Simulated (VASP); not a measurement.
# HgPt (P4mm) in VASP: single point with r2SCAN

Aim: the single point of HgPt with r2SCAN.

All numbers are computed with VASP 6.6.1; they aren't measurements. Logs are shortened: lines on timing, memory, paths and dates and some standing lists are left out, and cuts for length are marked.

### Step 1. The cell of the first run

The structure is tetragonal, space group P4mm (No. 99). Conventional cell: a = 2.971 Å, b = 2.971 Å, c = 3.825 Å, α = 90.00°, β = 90.00°, γ = 90.00°. Hg (site symmetry 4mm) has 8 Pt at 2.79 to 2.89 Å and 6 Hg at 2.97 to 3.83 Å within 3.9 Å. Within 3.9 Å of Pt (site symmetry 4mm) lie 8 Hg at 2.79 to 2.89 Å and 6 Pt at 2.97 to 3.83 Å.

### Step 2. Single point, r2SCAN (all Hg atoms moved +0.075 Å, as atom 1 along Cartesian [0 0 1])

POSCAR

```
HgPt
1.0
    2.9710000000      0.0000000000      0.0000000000
    0.0000000000      2.9710000000      0.0000000000
    0.0000000000      0.0000000000      3.8250000000
Hg Pt
1 1
Direct
    0.0000000000      0.0000000000      0.0196078431
    0.5000000000      0.5000000000      0.5000000000
```

INCAR.step1

```
SYSTEM = HgPt
PREC = Accurate
ENCUT = 520
ISMEAR = 0
SIGMA = 0.15
LREAL = .False.
LASPH = .True.
NELM = 80
NBANDS = 18
GGA = PE
ALGO = Normal
EDIFF = 1E-4
LWAVE = .True.
LCHARG = .False.
```

INCAR.step2

```
SYSTEM = HgPt
PREC = Accurate
ENCUT = 520
EDIFF = 1E-6
ISMEAR = 0
SIGMA = 0.15
LREAL = .False.
LASPH = .True.
NELM = 80
ALGO = Normal
ISIF = 2
LWAVE = .False.
LCHARG = .True.
METAGGA = R2SCAN
LMIXTAU = .True.
LELF = .True.
LVHAR = .True.
NBANDS = 18
ISTART = 1
```

KPOINTS

```
regular mesh
0
Gamma
  16 16 12
  0 0 0
```

Potentials or basis: VASP PAW PBE potentials, release 64 (Hg, Pt).

On the command line:

```
$ cat potpaw_PBE.64/Hg/POTCAR potpaw_PBE.64/Pt/POTCAR > POTCAR
$ cp INCAR.step1 INCAR
$ mpirun -np 1 vasp_std > vasp.out
$ cp INCAR.step2 INCAR
$ mpirun -np 1 vasp_std > vasp.out
```

OUTCAR:

```text
SYSTEM = HgPt
   PREC = Accurate
   ENCUT = 520
   EDIFF = 1E-6
   ISMEAR = 0
   LREAL = .False.
   LASPH = .True.
   NELM = 80
   ISIF = 2
   METAGGA = R2SCAN
   ISTART = 1

 ion  position               nearest neighbor table
   1  0.000  0.000  0.020-   2 2.79   2 2.79   2 2.79   2 2.79   2 2.89   2 2.89   2 2.89   2 2.89

   2  0.500  0.500  0.500-   1 2.79   1 2.79   1 2.79   1 2.79   1 2.89   1 2.89   1 2.89   1 2.89

  LATTYP: Found a simple tetragonal cell.
 ALAT       =     2.9710000000
 C/A-ratio  =     1.2874453046

  Lattice vectors:

 A1 = (   2.9710000000,   0.0000000000,   0.0000000000)
 A2 = (   0.0000000000,   2.9710000000,   0.0000000000)
 A3 = (   0.0000000000,   0.0000000000,   3.8250000000)

Analysis of symmetry for initial positions (statically):
=====================================================================
 Subroutine PRICEL returns:
 Original cell was already a primitive cell.

 Routine SETGRP: Setting up the symmetry group for a
 simple tetragonal supercell.

 Subroutine GETGRP returns: Found  8 space group operations
 (whereof  8 operations were pure point group operations)
 out of a pool of 16 trial point group operations.

The static configuration has the point symmetry C_4v.

Analysis of symmetry for dynamics (positions and initial velocities):
=====================================================================
 Subroutine PRICEL returns:
 Original cell was already a primitive cell.

 Routine SETGRP: Setting up the symmetry group for a
 simple tetragonal supercell.

 Subroutine GETGRP returns: Found  8 space group operations
 (whereof  8 operations were pure point group operations)
 out of a pool of 16 trial point group operations.

The dynamic configuration has the point symmetry C_4v.

 Subroutine INISYM returns: Found  8 space group operations
 (whereof  8 operations are pure point group operations),
 and found     1 'primitive' translations

----------------------------------------------------------------------------------------

                                     Primitive cell

  volume of cell :      33.7627

  direct lattice vectors                    reciprocal lattice vectors
     2.971000000  0.000000000  0.000000000     0.336587008  0.000000000  0.000000000
     0.000000000  2.971000000  0.000000000     0.000000000  0.336587008  0.000000000
     0.000000000  0.000000000  3.825000000     0.000000000  0.000000000  0.261437908

  length of vectors
     2.971000000  2.971000000  3.825000000     0.336587008  0.336587008  0.261437908

[... 75 lines left out ...]
   LNONCOLLINEAR =      F non collinear calculations
   LSORBIT =      F    spin-orbit coupling
   LASPH  =      T    aspherical Exc in radial PAW
   ENCUT  =  520.0 eV  38.22 Ry    6.18 a.u.   5.52  5.52  7.11*2*pi/ulx,y,z
   NELM   =     80;   NELMIN=  2; NELMDL=  0     # of ELM steps
   EDIFF  = 0.1E-05   stopping-criterion for ELM
   LREAL  =      F    real-space projection
   EDIFFG = 0.1E-04   stopping-criterion for IOM
   NSW    =      0    number of steps for IOM
   IBRION =     -1    ionic relax: 0-MD 1-quasi-New 2-CG
   NFREE  =      0    steps in history (QN), initial steepest desc. (CG)
   ISIF   =      2    stress and relaxation
   ISYM   =      2    0-nonsym 1-usesym 2-fastsym
   POTIM  = 0.5000    time-step for ionic-motion
   TEBEG  =    0.0;   TEEND  =   0.0 temperature during run
   PSTRESS=    0.0 pullay stress
   NELECT =      22.0000    total number of electrons
   NUPDOWN=      -1.0000    fix difference up-down
   EMIN   =  10.00;   EMAX   =-10.00  energy-range for DOS
   EFERMI =   0.00;   METHOD = LEGACY
   ISMEAR =     0;   SIGMA  =   0.15  broadening in eV -4-tet -1-fermi 0-gaus
   EFERMI_NEDOS =   21; number of points for ismear=-14 and -15
   IALGO  =     38    algorithm
   IMIX   =      4    mixing-type and parameters
     AMIX     =   0.40;   BMIX     =  1.00
     AMIX_MAG =   1.60;   BMIX_MAG =  1.00
  volume/ion in A,a.u.               =      16.88       113.92
  Fermi-wavevector in a.u.,A,eV,Ry     =   1.419287  2.682063 27.407233  2.014375
  Thomas-Fermi vector in A             =   2.540323
   LORBIT       =      0    0 simple, 1 ext, 2 COOP (PROOUT), +10 PAW based schemes
   METAGGA = R2SCAN    functional components
   LHFCALC =     F    Hartree Fock is set to
   AEXX    =    0.0000 exact exchange contribution
   IVDW    =     0    specifies the selected vdW correction
   LEPSILON=     F    determine dielectric tensor
   LRPA    =     F    only Hartree local field effects (RPA)
 non-spin polarized calculation
 Gauss-broadening in eV      SIGMA  =   0.15
  energy-cutoff  :      520.00
  volume of cell :       33.76
 maximum number of plane-waves:       942
 NGX is ok and might be reduce to    24
   NGX = 11   NGY = 11   NGZ = 15

 number of electron      21.9999995 magnetization

 Free energy of the ion-electron system (eV)
  ---------------------------------------------------
  ext. energy  EPLUGINS =         0.00000000
  ---------------------------------------------------
  free energy    TOTEN  =      -100.73984251 eV

  energy without entropy =     -100.73373274  energy(sigma->0) =     -100.73678763

 E-fermi :   7.3912     XC(G=0): -13.7578

 val. band max:        7.3861090294   @ k =   0.3750   0.1875   0.5000
 cond. band min:       7.3931196118   @ k =   0.3750   0.3125   0.3333
 fundamental gap:      0.0070105824
 Fermi energy:         7.3911549821

 k-point     1 :       0.0000    0.0000    0.0000
  band No.  band energies     occupation
      1      -3.6000      2.00000
      2      -1.8979      2.00000
      3      -1.6544      2.00000
      4      -0.1330      2.00000
      5      -0.1330      2.00000
      6       0.4935      2.00000
[... 481 lines left out ...]
      5      -0.0991      2.00000
      6       1.8934      2.00000
[... 10 lines left out ...]
     17      20.6377      0.00000
     18      21.8496      0.00000

 [... further k-points ...]
[... 5 lines left out ...]
  --------------------------------------------------------------------------------------
  -------------------------------------------------------------------------------------
  Total        2.0729862      2.0729862      2.2696112      0.0000000      0.0000000      0.0000000
  in kB       98.3717153     98.3717153    107.7023798      0.0000000      0.0000000      0.0000000
  external PRESSURE =     101.4819368 kB  Pullay stress =       0.0000000 kB

 VOLUME and BASIS-vectors are now :
 -----------------------------------------------------------------------------
  energy-cutoff  :      520.00
  volume of cell :       33.76
      direct lattice vectors                 reciprocal lattice vectors
     2.971000000  0.000000000  0.000000000     0.336587008  0.000000000  0.000000000
     0.000000000  2.971000000  0.000000000     0.000000000  0.336587008  0.000000000
     0.000000000  0.000000000  3.825000000     0.000000000  0.000000000  0.261437908

 POSITION                                       TOTAL-FORCE (eV/Angst)
 -----------------------------------------------------------------------------------
      0.00000      0.00000      0.07500        -0.000000      0.000000     -0.754063
      1.48550      1.48550      1.91250         0.000000     -0.000000      0.754063
 -----------------------------------------------------------------------------------
    total drift:                                0.000000      0.000000      0.000074

  FREE ENERGIE OF THE ION-ELECTRON SYSTEM (eV)
  ---------------------------------------------------
  free  energy   TOTEN  =      -100.7398425145 eV

  energy  without entropy=     -100.7337327379  energy(sigma->0) =     -100.73678763
```

OUTCAR.step1:

```text
SYSTEM = HgPt
   PREC = Accurate
   ENCUT = 520
   ISMEAR = 0
   LREAL = .False.
   LASPH = .True.
[... 728 lines left out ...]
      0.00000      0.00000      0.07500        -0.000000      0.000000     -0.781688
      1.48550      1.48550      1.91250         0.000000     -0.000000      0.781688
 -----------------------------------------------------------------------------------
    total drift:                                0.000000      0.000000      0.002076

  FREE ENERGIE OF THE ION-ELECTRON SYSTEM (eV)
  ---------------------------------------------------
  free  energy   TOTEN  =        -6.0185964743 eV

  energy  without entropy=       -6.0124015964  energy(sigma->0) =       -6.01549904
```

Wall time 3.6 min (1 thread of Intel Xeon Platinum 8488C (Sapphire Rapids), shared host); peak memory 0.32 GiB.

What came out:

| Item | Value |
| --- | --- |
| Free energy | -100.7398 eV |
| Pressure | 10.1 GPa |
| Largest force | 0.754 eV/Å |
| Band gap on the k mesh | zero (bands 11 and 12 overlap by 4.22 eV) |

Forces in eV/Å, atoms in the order of the input:
```
Hg   0.000  0.000 -0.754
Pt   0.000  0.000  0.754
```

Stress tensor (GPa, compression positive):
```
 9.84  0.00  0.00
 0.00  9.84  0.00
 0.00  0.00 10.77
```

Levels at points of the mesh, in eV from the Fermi level:
```
           k point  band 7  band 8  band 9  band 10  band 11  band 12  band 13  band 14  band 15  band 16
(0.00, 0.00, 0.00)   -4.14   -3.26   -1.33    -1.33    -1.07     1.74     7.05     8.86     8.86    15.43
(0.50, 0.00, 0.00)   -4.26   -4.08   -3.70    -2.60    -1.86     0.80     9.14    10.08    11.01    11.41
(0.50, 0.50, 0.00)   -1.73   -1.73   -1.67    -0.09    -0.09    -0.08     4.24     5.54     9.94    10.78
(0.00, 0.00, 0.50)   -6.49   -4.65   -2.53    -2.40    -2.40    -1.25    14.22    14.22    14.88    15.00
(0.50, 0.00, 0.50)   -3.75   -1.84   -1.74    -1.31    -1.19    -1.18     2.78     3.26    14.22    14.53
(0.50, 0.50, 0.50)   -4.69   -4.69   -1.84    -0.08     1.82     5.42     5.97     5.97     6.68     6.68
```

Caveat: the cell differs from its parent crystal (all Hg atoms moved +0.075 Å, as atom 1 along Cartesian [0 0 1]); the cell stands under pressure; the PAW data sets were made with another functional, which shifts forces and pressure a little; spin-orbit coupling is left out, which moves the levels of the heavy elements.
